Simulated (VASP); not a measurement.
# CeO2: structure and properties in VASP, part 8 of 11

What structure and properties does PBE + U give CeO2, and how near are they to the measured ones? The start is a cell from a database of measured crystal structures.

VASP 6.6.1, plane waves and PAW; the level of theory is named at each step.

Still holding for the runs below: DFT+U on an f shell has many metastable occupations, and no search among them was made.

So far, gap on the k-mesh (eV): step 2 (full relaxation (PBE + U)) 2.37; step 3 (second relaxation) 2.37; step 6 (density of states (PBE + U)) 2.29; step 8 (volume scan with PBE + U, volume scale 0.94) 2.59; step 9 (volume scan with PBE + U, volume scale 0.96) 2.52.

### Step 10. Volume scan with PBE + U, volume scale 0.98

Level of this step: PBE, DFT+U (Ce f 5 eV), spin-polarised from a ferromagnetic start (one magnetic atom a cell); plane waves and PAW (Ce, O) (VASP).

The input, INCAR:

```
SYSTEM = CeO2
PREC = Accurate
ENCUT = 520
EDIFF = 1E-06
NELM = 100
ISMEAR = 0
SIGMA = 0.05
LREAL = .FALSE.
ALGO = Normal
GGA = PE
NBANDS = 19
ISPIN = 2
MAGMOM = 1 0 0
LDAU = .TRUE.
LDAUTYPE = 2
LDAUL = 3 -1
LDAUU = 5 0
LDAUJ = 0 0
LDAUPRINT = 1
LASPH = .TRUE.
LMAXMIX = 6
LORBIT = 11
LWAVE = .FALSE.
LCHARG = .FALSE.
KPAR = 2
ISIF = 2
```

The input, POSCAR:

```
CeO2
1.0
    0.0000000000      2.7321223194      2.7321223194
    2.7321223194      0.0000000000      2.7321223194
    2.7321223194      2.7321223194      0.0000000000
Ce O
1 2
Direct
    0.0000000000      0.0000000000      0.0000000000
    0.2500000000      0.2500000000      0.2500000000
    0.7500000000      0.7500000000      0.7500000000
```

The input, KPOINTS:

```
Automatic mesh
0
Gamma
6 6 6
0 0 0
```

PAW data sets: Ce and O (PBE family, release 64).

On the command line:

```sh
$ mpirun -np 2 vasp_std
```

The log of the run:

```text
[... set-up lines as in an earlier step ...]
 entering main loop
       N       E                     dE             d eps       ncg     rms          rms(c)
DAV:   1     0.242317228922E+03    0.24232E+03   -0.10955E+04  1264   0.159E+03
DAV:   2     0.675198220460E+01   -0.23557E+03   -0.20766E+03  1677   0.293E+02
DAV:   3    -0.296814980679E+02   -0.36433E+02   -0.33533E+02  1401   0.145E+02
DAV:   4    -0.309890646664E+02   -0.13076E+01   -0.13063E+01  1958   0.258E+01
[...]
DAV:  19    -0.243139102776E+02    0.10194E-03   -0.33503E-04  1707   0.183E-01    0.212E-02
DAV:  20    -0.243139085222E+02    0.17554E-05   -0.25645E-05  1590   0.564E-02    0.964E-03
DAV:  21    -0.243139088355E+02   -0.31329E-06   -0.35522E-06  1343   0.141E-02
   1 F= -.24313909E+02 E0= -.24313909E+02  d E =-.154528E-21  mag=     0.0000
```

Wall time 51 s (2 MPI ranks of AMD EPYC 7R43, shared host); peak memory 0.35 GiB.

OUTCAR, selected parts (step 10):

```text
  Total        0.9830379      0.9830379      0.9830379     -0.0000000      0.0000000     -0.0000000
  in kB       38.6144994     38.6144994     38.6144994     -0.0000000      0.0000000     -0.0000000
  external PRESSURE =      38.6144994 kB  Pullay stress =       0.0000000 kB

 POSITION                                       TOTAL-FORCE (eV/Angst)
 -----------------------------------------------------------------------------------
      0.00000      0.00000      0.00000         0.000000     -0.000000      0.000000
      1.36606      1.36606      1.36606         0.000000      0.000000      0.000000
      4.09818      4.09818      4.09818        -0.000000     -0.000000     -0.000000
 -----------------------------------------------------------------------------------
    total drift:                                0.000000     -0.000000      0.000000

  FREE ENERGIE OF THE ION-ELECTRON SYSTEM (eV)
  ---------------------------------------------------
  free  energy   TOTEN  =       -24.3139088355 eV

  energy  without entropy=      -24.3139088355  energy(sigma->0) =      -24.31390884

 magnetization (x)
# of ion       s       p       d       f       tot
--------------------------------------------------
    1        0.000   0.000  -0.000  -0.000   0.000
    2       -0.000   0.000   0.000   0.000   0.000
    3       -0.000   0.000   0.000   0.000   0.000
--------------------------------------------------
tot          0.000   0.000  -0.000  -0.000   0.000

[... 1 part as in an earlier step ...]

[... 2 further parts left out ...]
[key lines of the parts left out:]
E-fermi :   5.5729
```

The pressure falls from 8.17 to 3.86 GPa.

The run ends at a pressure of 3.86 GPa.

### Step 11. Volume scan with PBE + U, volume scale 1

INCAR is that of step 10.

The input, POSCAR:

```
CeO2
1.0
    0.0000000000      2.7505831653      2.7505831653
    2.7505831653      0.0000000000      2.7505831653
    2.7505831653      2.7505831653      0.0000000000
Ce O
1 2
Direct
    0.0000000000      0.0000000000      0.0000000000
    0.2500000000      0.2500000000      0.2500000000
    0.7500000000      0.7500000000      0.7500000000
```

KPOINTS is that of step 10.

On the command line:

```sh
$ mpirun -np 2 vasp_std
```

The log of the run:

```text
[... set-up lines as in an earlier step ...]
 entering main loop
       N       E                     dE             d eps       ncg     rms          rms(c)
[... 20 cycles as in an earlier step ...]
DAV:  21    -0.243251026779E+02    0.17544E-05   -0.85449E-06  1444   0.385E-02    0.126E-02
DAV:  22    -0.243251022927E+02    0.38513E-06   -0.53348E-07   771   0.580E-03
   1 F= -.24325102E+02 E0= -.24325102E+02  d E =-.175586E-11  mag=     0.0000
```

It took 59 s on 2 MPI ranks; peak memory 0.35 GiB; 1.9 min of CPU time.

OUTCAR, selected parts (step 11):

```text
  Total       -0.0191353     -0.0191353     -0.0191353      0.0000000     -0.0000000      0.0000000
  in kB       -0.7366157     -0.7366157     -0.7366157      0.0000000     -0.0000000      0.0000000
  external PRESSURE =      -0.7366157 kB  Pullay stress =       0.0000000 kB

 POSITION                                       TOTAL-FORCE (eV/Angst)
 -----------------------------------------------------------------------------------
      0.00000      0.00000      0.00000         0.000000      0.000000      0.000000
      1.37529      1.37529      1.37529        -0.000000     -0.000000      0.000000
      4.12587      4.12587      4.12587         0.000000      0.000000     -0.000000
 -----------------------------------------------------------------------------------
    total drift:                                0.000000     -0.000000      0.000000

  FREE ENERGIE OF THE ION-ELECTRON SYSTEM (eV)
  ---------------------------------------------------
  free  energy   TOTEN  =       -24.3251022927 eV

  energy  without entropy=      -24.3251022927  energy(sigma->0) =      -24.32510229

[... 3 parts as in an earlier step ...]

[... 1 further part left out ...]
[key lines of the parts left out:]
E-fermi :   5.2670
```

The pressure falls from 3.86 to -0.07 GPa, so it vanishes between these two volumes.

### Step 12. Volume scan with PBE + U, volume scale 1.02

INCAR is that of step 11.

The input, POSCAR:

```
CeO2
1.0
    0.0000000000      2.7687994787      2.7687994787
    2.7687994787      0.0000000000      2.7687994787
    2.7687994787      2.7687994787      0.0000000000
Ce O
1 2
Direct
    0.0000000000      0.0000000000      0.0000000000
    0.2500000000      0.2500000000      0.2500000000
    0.7500000000      0.7500000000      0.7500000000
```

KPOINTS is that of step 11.

On the command line:

```sh
$ mpirun -np 2 vasp_std
```

The log of the run:

```text
[... set-up lines as in an earlier step ...]
 entering main loop
       N       E                     dE             d eps       ncg     rms          rms(c)
DAV:   1     0.247926667641E+03    0.24793E+03   -0.10957E+04  1264   0.157E+03
DAV:   2     0.139894621802E+02   -0.23394E+03   -0.20440E+03  1564   0.291E+02
DAV:   3    -0.296469804406E+02   -0.43636E+02   -0.39580E+02  1524   0.145E+02
DAV:   4    -0.310285836378E+02   -0.13816E+01   -0.13799E+01  1862   0.268E+01
[...]
DAV:  20    -0.243173867559E+02    0.45267E-04   -0.96820E-05  1786   0.107E-01    0.272E-02
DAV:  21    -0.243173823072E+02    0.44487E-05   -0.13813E-05  2040   0.390E-02    0.153E-02
DAV:  22    -0.243173815400E+02    0.76726E-06   -0.13919E-06   978   0.146E-02
   1 F= -.24317382E+02 E0= -.24317382E+02  d E =-.125992E-14  mag=     0.0000
```

Elapsed: 60 s, on 2 MPI ranks; peak memory 0.35 GiB.

Parts of OUTCAR (step 12):

```text
  Total       -0.9453534     -0.9453534     -0.9453534     -0.0000000     -0.0000000      0.0000000
  in kB      -35.6779797    -35.6779797    -35.6779797     -0.0000000     -0.0000000      0.0000000
  external PRESSURE =     -35.6779797 kB  Pullay stress =       0.0000000 kB

 POSITION                                       TOTAL-FORCE (eV/Angst)
 -----------------------------------------------------------------------------------
      0.00000      0.00000      0.00000         0.000000     -0.000000     -0.000000
      1.38440      1.38440      1.38440        -0.000000      0.000000     -0.000000
      4.15320      4.15320      4.15320         0.000000     -0.000000      0.000000
 -----------------------------------------------------------------------------------
    total drift:                                0.000000     -0.000000      0.000000

  FREE ENERGIE OF THE ION-ELECTRON SYSTEM (eV)
  ---------------------------------------------------
  free  energy   TOTEN  =       -24.3173815400 eV

  energy  without entropy=      -24.3173815400  energy(sigma->0) =      -24.31738154

[... 2 parts as in an earlier step ...]

[... 2 further parts left out ...]
[key lines of the parts left out:]
E-fermi :   5.1083
```

The pressure falls from -0.07 to -3.57 GPa.

The run ends at a pressure of -3.57 GPa.

### Step 13. Volume scan with PBE + U, volume scale 1.04

INCAR is that of step 12.

The input, POSCAR:

```
CeO2
1.0
    0.0000000000      2.7867791999      2.7867791999
    2.7867791999      0.0000000000      2.7867791999
    2.7867791999      2.7867791999      0.0000000000
Ce O
1 2
Direct
    0.0000000000      0.0000000000      0.0000000000
    0.2500000000      0.2500000000      0.2500000000
    0.7500000000      0.7500000000      0.7500000000
```

KPOINTS is that of step 12.

On the command line:

```sh
$ mpirun -np 2 vasp_std
```

The log of the run:

```text
[... set-up lines as in an earlier step ...]
 entering main loop
       N       E                     dE             d eps       ncg     rms          rms(c)
DAV:   1     0.257649386166E+03    0.25765E+03   -0.10816E+04  1224   0.159E+03
DAV:   2     0.116178368230E+02   -0.24603E+03   -0.21437E+03  1669   0.291E+02
DAV:   3    -0.295865880067E+02   -0.41204E+02   -0.38015E+02  1420   0.151E+02
DAV:   4    -0.310393304140E+02   -0.14527E+01   -0.14512E+01  1871   0.281E+01
[...]
DAV:  21    -0.242924435973E+02    0.45368E-04   -0.10893E-04  1632   0.107E-01    0.250E-02
DAV:  22    -0.242924407765E+02    0.28207E-05   -0.10696E-05  1694   0.350E-02    0.932E-03
DAV:  23    -0.242924405957E+02    0.18080E-06   -0.53755E-07   655   0.804E-03
   1 F= -.24292441E+02 E0= -.24292441E+02  d E =-.244017E-18  mag=     0.0000
```

Elapsed: 54 s, on 2 MPI ranks; peak memory 0.35 GiB.

OUTCAR, selected parts (step 13):

```text
  Total       -1.7877648     -1.7877648     -1.7877648     -0.0000000      0.0000000      0.0000000
  in kB      -66.1733768    -66.1733768    -66.1733768     -0.0000000      0.0000000      0.0000000
  external PRESSURE =     -66.1733768 kB  Pullay stress =       0.0000000 kB

 POSITION                                       TOTAL-FORCE (eV/Angst)
 -----------------------------------------------------------------------------------
      0.00000      0.00000      0.00000         0.000000     -0.000000     -0.000000
      1.39339      1.39339      1.39339        -0.000000     -0.000000     -0.000000
      4.18017      4.18017      4.18017         0.000000      0.000000      0.000000
 -----------------------------------------------------------------------------------
    total drift:                                0.000000     -0.000000      0.000000

  FREE ENERGIE OF THE ION-ELECTRON SYSTEM (eV)
  ---------------------------------------------------
  free  energy   TOTEN  =       -24.2924405957 eV

  energy  without entropy=      -24.2924405957  energy(sigma->0) =      -24.29244060

 magnetization (x)
# of ion       s       p       d       f       tot
--------------------------------------------------
    1        0.000  -0.000   0.000   0.000   0.000
    2        0.000  -0.000   0.000   0.000  -0.000
    3        0.000  -0.000   0.000   0.000  -0.000
--------------------------------------------------
tot          0.000  -0.000   0.000   0.000  -0.000

[... 1 part as in an earlier step ...]

[... 2 further parts left out ...]
[key lines of the parts left out:]
E-fermi :   4.9598
```

The pressure falls from -3.57 to -6.62 GPa.

The run ends at a pressure of -6.62 GPa.

### Step 14. Volume scan with PBE + U, volume scale 1.06

A prediction first. A parabola through the 6 pressures of evenly scaled cells so far, P = -0.06 -184.3 t +427 t² GPa with t = ln(V/V₁) and V₁ the volume at scale 1, gives -9.35 GPa at t = +0.0583.

INCAR is that of step 13.

The input, POSCAR:

```
CeO2
1.0
    0.0000000000      2.8045298645      2.8045298645
    2.8045298645      0.0000000000      2.8045298645
    2.8045298645      2.8045298645      0.0000000000
Ce O
1 2
Direct
    0.0000000000      0.0000000000      0.0000000000
    0.2500000000      0.2500000000      0.2500000000
    0.7500000000      0.7500000000      0.7500000000
```

KPOINTS is that of step 13.

On the command line:

```sh
$ mpirun -np 2 vasp_std
```

The log of the run:

```text
[... set-up lines as in an earlier step ...]
 entering main loop
       N       E                     dE             d eps       ncg     rms          rms(c)
DAV:   1     0.251440540436E+03    0.25144E+03   -0.10996E+04  1240   0.156E+03
DAV:   2     0.757027319487E+01   -0.24387E+03   -0.21643E+03  1648   0.292E+02
DAV:   3    -0.297451872545E+02   -0.37315E+02   -0.34883E+02  1460   0.151E+02
DAV:   4    -0.310572921648E+02   -0.13121E+01   -0.13110E+01  1893   0.261E+01
[...]
DAV:  20    -0.242524026475E+02    0.23730E-04   -0.16460E-04  1704   0.877E-02    0.373E-02
DAV:  21    -0.242524043096E+02   -0.16620E-05   -0.19342E-05  1495   0.278E-02    0.176E-02
DAV:  22    -0.242524040302E+02    0.27936E-06   -0.69576E-07   664   0.102E-02
   1 F= -.24252404E+02 E0= -.24252404E+02  d E =-.257137E-11  mag=    -0.0000
```

It took 50 s on 2 MPI ranks; peak memory 0.34 GiB.

OUTCAR, selected parts (step 14):

```text
  Total       -2.5573669     -2.5573669     -2.5573669      0.0000000      0.0000000      0.0000000
  in kB      -92.8738448    -92.8738448    -92.8738448      0.0000000      0.0000000      0.0000000
  external PRESSURE =     -92.8738448 kB  Pullay stress =       0.0000000 kB

 POSITION                                       TOTAL-FORCE (eV/Angst)
 -----------------------------------------------------------------------------------
      0.00000      0.00000      0.00000         0.000000     -0.000000      0.000000
      1.40226      1.40226      1.40226         0.000000      0.000000     -0.000000
      4.20679      4.20679      4.20679        -0.000000      0.000000      0.000000
 -----------------------------------------------------------------------------------
    total drift:                                0.000000     -0.000000      0.000000

  FREE ENERGIE OF THE ION-ELECTRON SYSTEM (eV)
  ---------------------------------------------------
  free  energy   TOTEN  =       -24.2524040302 eV

  energy  without entropy=      -24.2524040302  energy(sigma->0) =      -24.25240403

 magnetization (x)
# of ion       s       p       d       f       tot
--------------------------------------------------
    1       -0.000  -0.000  -0.000  -0.000  -0.000
    2        0.000   0.000   0.000   0.000   0.000
    3        0.000   0.000   0.000   0.000   0.000
--------------------------------------------------
tot         -0.000   0.000  -0.000  -0.000  -0.000

[... 1 part as in an earlier step ...]

[... 2 further parts left out ...]
[key lines of the parts left out:]
E-fermi :   4.7053
```

The pressure falls from -6.62 to -9.29 GPa. The parabola predicted -9.35 GPa, -0.06 GPa off.

### Step 15. Side by side

Times are for 2 MPI ranks of AMD EPYC 7R43, shared host. The series side by side:

| no. | volume scale | energy above the lowest point (meV/atom) | pressure (GPa) | gap on the k-mesh (eV) | time | memory (GiB) |
| --- | --- | --- | --- | --- | --- | --- |
| 1 | 0.94 | 33.26 | 12.97 | 2.594 | 42 s | 0.31 |
| 2 | 0.96 | 14.56 | 8.174 | 2.517 | 51 s | 0.35 |
| 3 | 0.98 | 3.73 | 3.861 | 2.441 | 51 s | 0.35 |
| 4 | 1 | 0 | -0.07366 | 2.368 | 59 s | 0.35 |
| 5 | 1.02 | 2.57 | -3.568 | 2.295 | 60 s | 0.35 |
| 6 | 1.04 | 10.89 | -6.617 | 2.220 | 54 s | 0.35 |
| 7 | 1.06 | 24.23 | -9.287 | 2.149 | 50 s | 0.34 |

### Step 16. Fit for PBE + U

This step: Birch-Murnaghan fit, PBE, DFT+U (Ce f 5 eV); plane waves and PAW (VASP 6.6.1).

This step runs nothing: it gathers the runs above.

Numbers from this step:

* pressure derivative of the bulk modulus: 4.481
* r.m.s. error of the fit: 1.10e-5 eV/atom
* minimum inside the sampled range: yes
* bulk modulus: 181.6 GPa
* equilibrium volume of the fit: 13.89 Å³/atom

Energy above the fitted minimum against volume:

| volume (Å³/atom) | energy above the fitted minimum (eV/atom) |
| --- | --- |
| 13.041 | 0.0333 |
| 13.319 | 0.0146 |
| 13.596 | 0.00375 |
| 13.873 | 2.2e-5 |
| 14.151 | 0.00260 |
| 14.428 | 0.0109 |
| 14.706 | 0.0243 |

The fitted volume lies +0.15 % from the relaxed one. At a finite cutoff and mesh the minimum of the energy and the zero of the stress don't quite coincide, and the relaxation stops at a threshold.

(Continued in part 9 of 11.)

[Lines on the potential files, build, host, timing and source positions are cut from VASP's logs without a mark.]

[Logs are printed without paths, hosts, clocks, repeated set-up lines and the standing remarks that a program may print on its own settings, such as how far it seeks lower states.]

[Hosts, paths, dates, database ids (printed as entryN), source tags and the programs' standing remarks are cut or masked in the printed files.]

[A measured line is paired with the nearest computed mode of its activity, which favours agreement.]

[In band tables of VASP the shares of atoms and orbitals are scaled to a sum of 1 inside the atoms' spheres.]
